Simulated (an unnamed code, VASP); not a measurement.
# InCo3N: VASP beside the unnamed code, part 3 of 3

One calculation is typed for both programs; each brings its own data sets. How far apart do they land? The cell is taken from a series of runs on this material, whose earlier steps may have relaxed, scaled, displaced or heated it; both programs get it as it stands.

VASP 6.6.1 and the unnamed code.

So far. Step 5 (unnamed code: single point, PBEsol, pair 2): The run ends at a pressure of -7.14 GPa, with forces up to 0.12 eV/Å. Step 6 (VASP: single point, PBEsol, pair 2): The run ends at a pressure of -7.26 GPa, with forces up to 0.11 eV/Å.

In doubt: warnings of the run leave room for a lower electronic state (step 8), so energies may not be the lowest and differences between runs may mislead.

### 8. The unnamed code: single point, PBEsol, pair 3

Level of this step: the unnamed code beside VASP: Kohn-Sham DFT, plane waves, PBEsol (unnamed code).

With cell and atoms fixed, the geometry can't cause a difference; cores, projectors, grids and the points listed under the comparison can.

The cell is taken from a series of runs on this material, whose earlier steps may have relaxed, scaled, displaced or heated it; both programs get it as it stands.

Contents of input.yaml:

```yaml
crystal:
  lattice:
    - [3.8271013967, 3.8271013967, 0.0]
    - [3.8271013967, 0.0, 3.8271013967]
    - [3.8271013967, 0.0, -3.8271013967]
  atoms:
    - { symbol: In, position: [0.0, 0.0, 0.0] }
    - { symbol: In, position: [0.0, 0.5, 0.5] }
    - { symbol: Co, position: [0.5, 0.0, 0.0], spin: 3.0 }
    - { symbol: Co, position: [0.5, 0.5, 0.5], spin: -3.0 }
    - { symbol: Co, position: [0.0, 0.5, 0.0], spin: 3.0 }
    - { symbol: Co, position: [0.0, 0.0, 0.5], spin: -3.0 }
    - { symbol: Co, position: [0.5, 0.0, 0.5], spin: 3.0 }
    - { symbol: Co, position: [0.5, 0.5, 0.0], spin: -3.0 }
    - { symbol: "N", position: [0.5, 0.25, 0.75] }
    - { symbol: "N", position: [0.5, 0.75, 0.25] }
kpoints:
  mp_grid: { grid: [8, 8, 8] }
hamiltonian:
  xc: pbesol
  pseudopotentials: { kind: paw, paw: { folder: soft_1 }, xc_functional: pbe }
scf:
  occupations: { method: gaussian, width: 0.05 }
  max_iter: 100
output:
  forces: true
  stress: true
  eigenvalues: true
  populations: true
magnetization:
  spin_polarized: true
```

Launch:

```bash
$ dft run input.yaml --threads 4 --pin off --max-ram 10240MiB --backend cpu --events-out ev --progress --plain --runs-dir out
```

Numbers of over 12 decimals in the logs are rounded to 6 here.

The program printed:

```text
[...]
Crystal: 10 atoms, lattice volume = 112.109 Å³
Basis set: ecut = 420 eV, 2133 PW (Γ), exchange–correlation on 80×80×80 points (8 copies of the dense FFT grid, shifted against one another)
Bands: 94, of which v1, the nominal top of the filled ones, is band 69 counted from 1 (68 counted from 0)
Symmetry: 12 space group operations
[...]
site symbol       q [e]    m [muB]
     0     In     13.6759     0.0032
     1     In     13.6759    -0.0032
     2     Co     16.3680     0.5547
     3     Co     16.3680    -0.5547
     4     Co     16.3680     0.5547
     5     Co     16.3680    -0.5547
     6     Co     16.3680     0.5547
     7     Co     16.3680    -0.5547
     8      N      5.8210     0.0000
     9      N      5.8210     0.0000
  spilling = 0.005784 (of n_electrons = 138.000000)
[key lines of the parts left out:]
SCF converged after 12 iterations
Magnetization: 0.0000 μB (69.0000 up, 69.0000 down)
Free energy (F): -42366.902107 eV
Fermi energy:    17.425304 eV
P = ⅓ Tr σ = -7.4633 GPa (-74.633 kbar)
```

Elapsed: 3.9 min, on 4 threads of Arm Neoverse V1, shared host; peak memory 4 GiB.

The run ends at a pressure of -7.46 GPa.

### 9. VASP: single point, PBEsol, pair 3

The same cell, functional, mesh and smearing now go to VASP, with its own data sets.

Contents of INCAR:

```
SYSTEM = InCo3N
PREC = Accurate
ENCUT = 600
EDIFF = 1E-06
NELM = 200
ISMEAR = 0
SIGMA = 0.05
LREAL = .FALSE.
ALGO = Normal
GGA = PS
NBANDS = 60
ISPIN = 2
MAGMOM = 0 -0 0.53 -0.53 0.53 -0.53 0.53 -0.53 0 -0
LASPH = .TRUE.
LMAXMIX = 4
LORBIT = 11
LWAVE = .FALSE.
LCHARG = .FALSE.
ISIF = 2
GGA_COMPAT = .FALSE.
KPAR = 2
```

Contents of POSCAR:

```
InCo3N
1.0
    3.8271013967      3.8271013967      0.0000000000
    3.8271013967      0.0000000000      3.8271013967
    3.8271013967      0.0000000000     -3.8271013967
In Co N
2 6 2
Direct
    0.0000000000      0.0000000000      0.0000000000
    0.0000000000      0.5000000000      0.5000000000
    0.5000000000      0.0000000000      0.0000000000
    0.5000000000      0.5000000000      0.5000000000
    0.0000000000      0.5000000000      0.0000000000
    0.0000000000      0.0000000000      0.5000000000
    0.5000000000      0.0000000000      0.5000000000
    0.5000000000      0.5000000000      0.0000000000
    0.5000000000      0.2500000000      0.7500000000
    0.5000000000      0.7500000000      0.2500000000
```

Contents of KPOINTS:

```
Automatic mesh
0
Gamma
8 8 8
0 0 0
```

The projector-augmented-wave data sets are In_d, Co and N (PBE family, release 64).

Launch:

```bash
$ mpirun -np 2 vasp_std
```

The program printed:

```text
[... set-up lines as in an earlier step ...]
 entering main loop
       N       E                     dE             d eps       ncg     rms          rms(c)
DAV:   1     0.965298553220E+03    0.96530E+03   -0.42098E+04 15648   0.237E+03
DAV:   2     0.902063863108E+02   -0.87509E+03   -0.83019E+03 15600   0.529E+02
DAV:   3    -0.654975386377E+02   -0.15570E+03   -0.14495E+03 16176   0.236E+02
DAV:   4    -0.800581059370E+02   -0.14561E+02   -0.14034E+02 20864   0.699E+01
[...]
DAV:  13    -0.707959198696E+02   -0.65800E-05   -0.19825E-03 17760   0.526E-01    0.737E-02
DAV:  14    -0.707959310981E+02   -0.11229E-04   -0.13134E-04 18056   0.902E-02    0.509E-02
DAV:  15    -0.707959308944E+02    0.20371E-06   -0.57576E-06 18144   0.167E-02
   1 F= -.70795931E+02 E0= -.70789915E+02  d E =-.120319E-01  mag=     0.0000
```

OUTCAR, selected parts (step 9):

```text
  Total       -5.2930958     -5.2930958     -5.2930958     -0.2845793     -0.2845793     -0.2845793
  in kB      -75.6450365    -75.6450365    -75.6450365     -4.0669987     -4.0669987     -4.0669987
  external PRESSURE =     -75.6450365 kB  Pullay stress =       0.0000000 kB

 POSITION                                       TOTAL-FORCE (eV/Angst)
 -----------------------------------------------------------------------------------
      0.00000      0.00000      0.00000        -0.000000      0.000000     -0.000000
      3.82710      0.00000      0.00000        -0.000000      0.000000     -0.000000
      1.91355      1.91355      0.00000         0.000000      0.000000      0.000000
      5.74065      1.91355      0.00000        -0.000000      0.000000     -0.000000
      1.91355      0.00000      1.91355         0.000000      0.000000     -0.000000
      1.91355      0.00000     -1.91355         0.000000      0.000000     -0.000000
      3.82710      1.91355     -1.91355         0.000000      0.000000      0.000000
      3.82710      1.91355      1.91355        -0.000000      0.000000      0.000000
      5.74065      1.91355     -1.91355        -0.000000     -0.000000     -0.000000
      5.74065      1.91355      1.91355         0.000000     -0.000000     -0.000000
 -----------------------------------------------------------------------------------
    total drift:                                0.000000      0.000000     -0.000000

  FREE ENERGIE OF THE ION-ELECTRON SYSTEM (eV)
  ---------------------------------------------------
  free  energy   TOTEN  =       -70.7959308944 eV

  energy  without entropy=      -70.7838990042  energy(sigma->0) =      -70.78991495

 magnetization (x)
# of ion       s       p       d       tot
------------------------------------------
    1        0.000   0.001  -0.000   0.001
    2       -0.000  -0.001   0.000  -0.001
    3        0.001  -0.002   0.549   0.548
    4       -0.001   0.002  -0.549  -0.548
    5        0.001  -0.002   0.549   0.548
    6       -0.001   0.002  -0.549  -0.548
    7        0.001  -0.002   0.549   0.548
    8       -0.001   0.002  -0.549  -0.548
    9        0.000   0.000   0.000   0.000
   10        0.000   0.000   0.000   0.000
--------------------------------------------------
tot          0.000   0.000   0.000   0.000

[... 3 further parts left out ...]
[key lines of the parts left out:]
E-fermi :  10.8512
```

The run ends at a pressure of -7.56 GPa.

### 10. Comparison

What differs besides the data sets and the points named for the pairs above, as far as they apply: the data sets hold 138 valence electrons in the unnamed code (on its PAW soft_1 files) and 90 in VASP. Total energies have different zeros and are not compared.

Compared:

| quantity | unnamed code | VASP | difference |
| --- | --- | --- | --- |
| pressure (GPa) | -7.46 | -7.56 | +0.10 |
| moment on Co4 (μB) | -0.53 | -0.55 | +0.02 |
| moment on Co3 (μB) | 0.53 | 0.55 | -0.02 |
| moment on Co6 (μB) | -0.53 | -0.55 | +0.02 |
| moment on Co5 (μB) | 0.53 | 0.55 | -0.02 |
| moment on Co7 (μB) | 0.53 | 0.55 | -0.02 |
| moment on Co8 (μB) | -0.53 | -0.55 | +0.02 |

### 11. Outcome

```yaml
difference_in_total_moment_single_point_pbesol_pair_1: 0.023 μB
r_m_s_force_difference_single_point_pbesol_pair_2: 3.0 meV/Å
difference_in_moment_on_co4_single_point_pbesol_pair_3: 0.018 μB
```

In words: The r.m.s. force difference is 3.0 meV/Å (single point, PBEsol, pair 2), within the 12 meV/Å picked in this series as the mark of a large difference. The data sets hold unlike numbers of valence electrons (69 in the unnamed code and 45 in VASP and 138 in the unnamed code and 90 in VASP), so part of the differences may come from the potentials. Such differences can come from data sets, numerical settings and the points named under the comparisons, not from the functional's error against experiment.

[Lines on the potential files, build, host, timing and source positions are cut from VASP's logs without a mark.]

[Logs are printed without paths, hosts, clocks, repeated set-up lines and the standing remarks that a program may print on its own settings, such as how far it seeks lower states.]

[Hosts, paths, dates, database ids (printed as entryN), source tags and the programs' standing remarks are cut or masked in the printed files.]

[VASP runs that did not converge can be left out without a line of their own.]
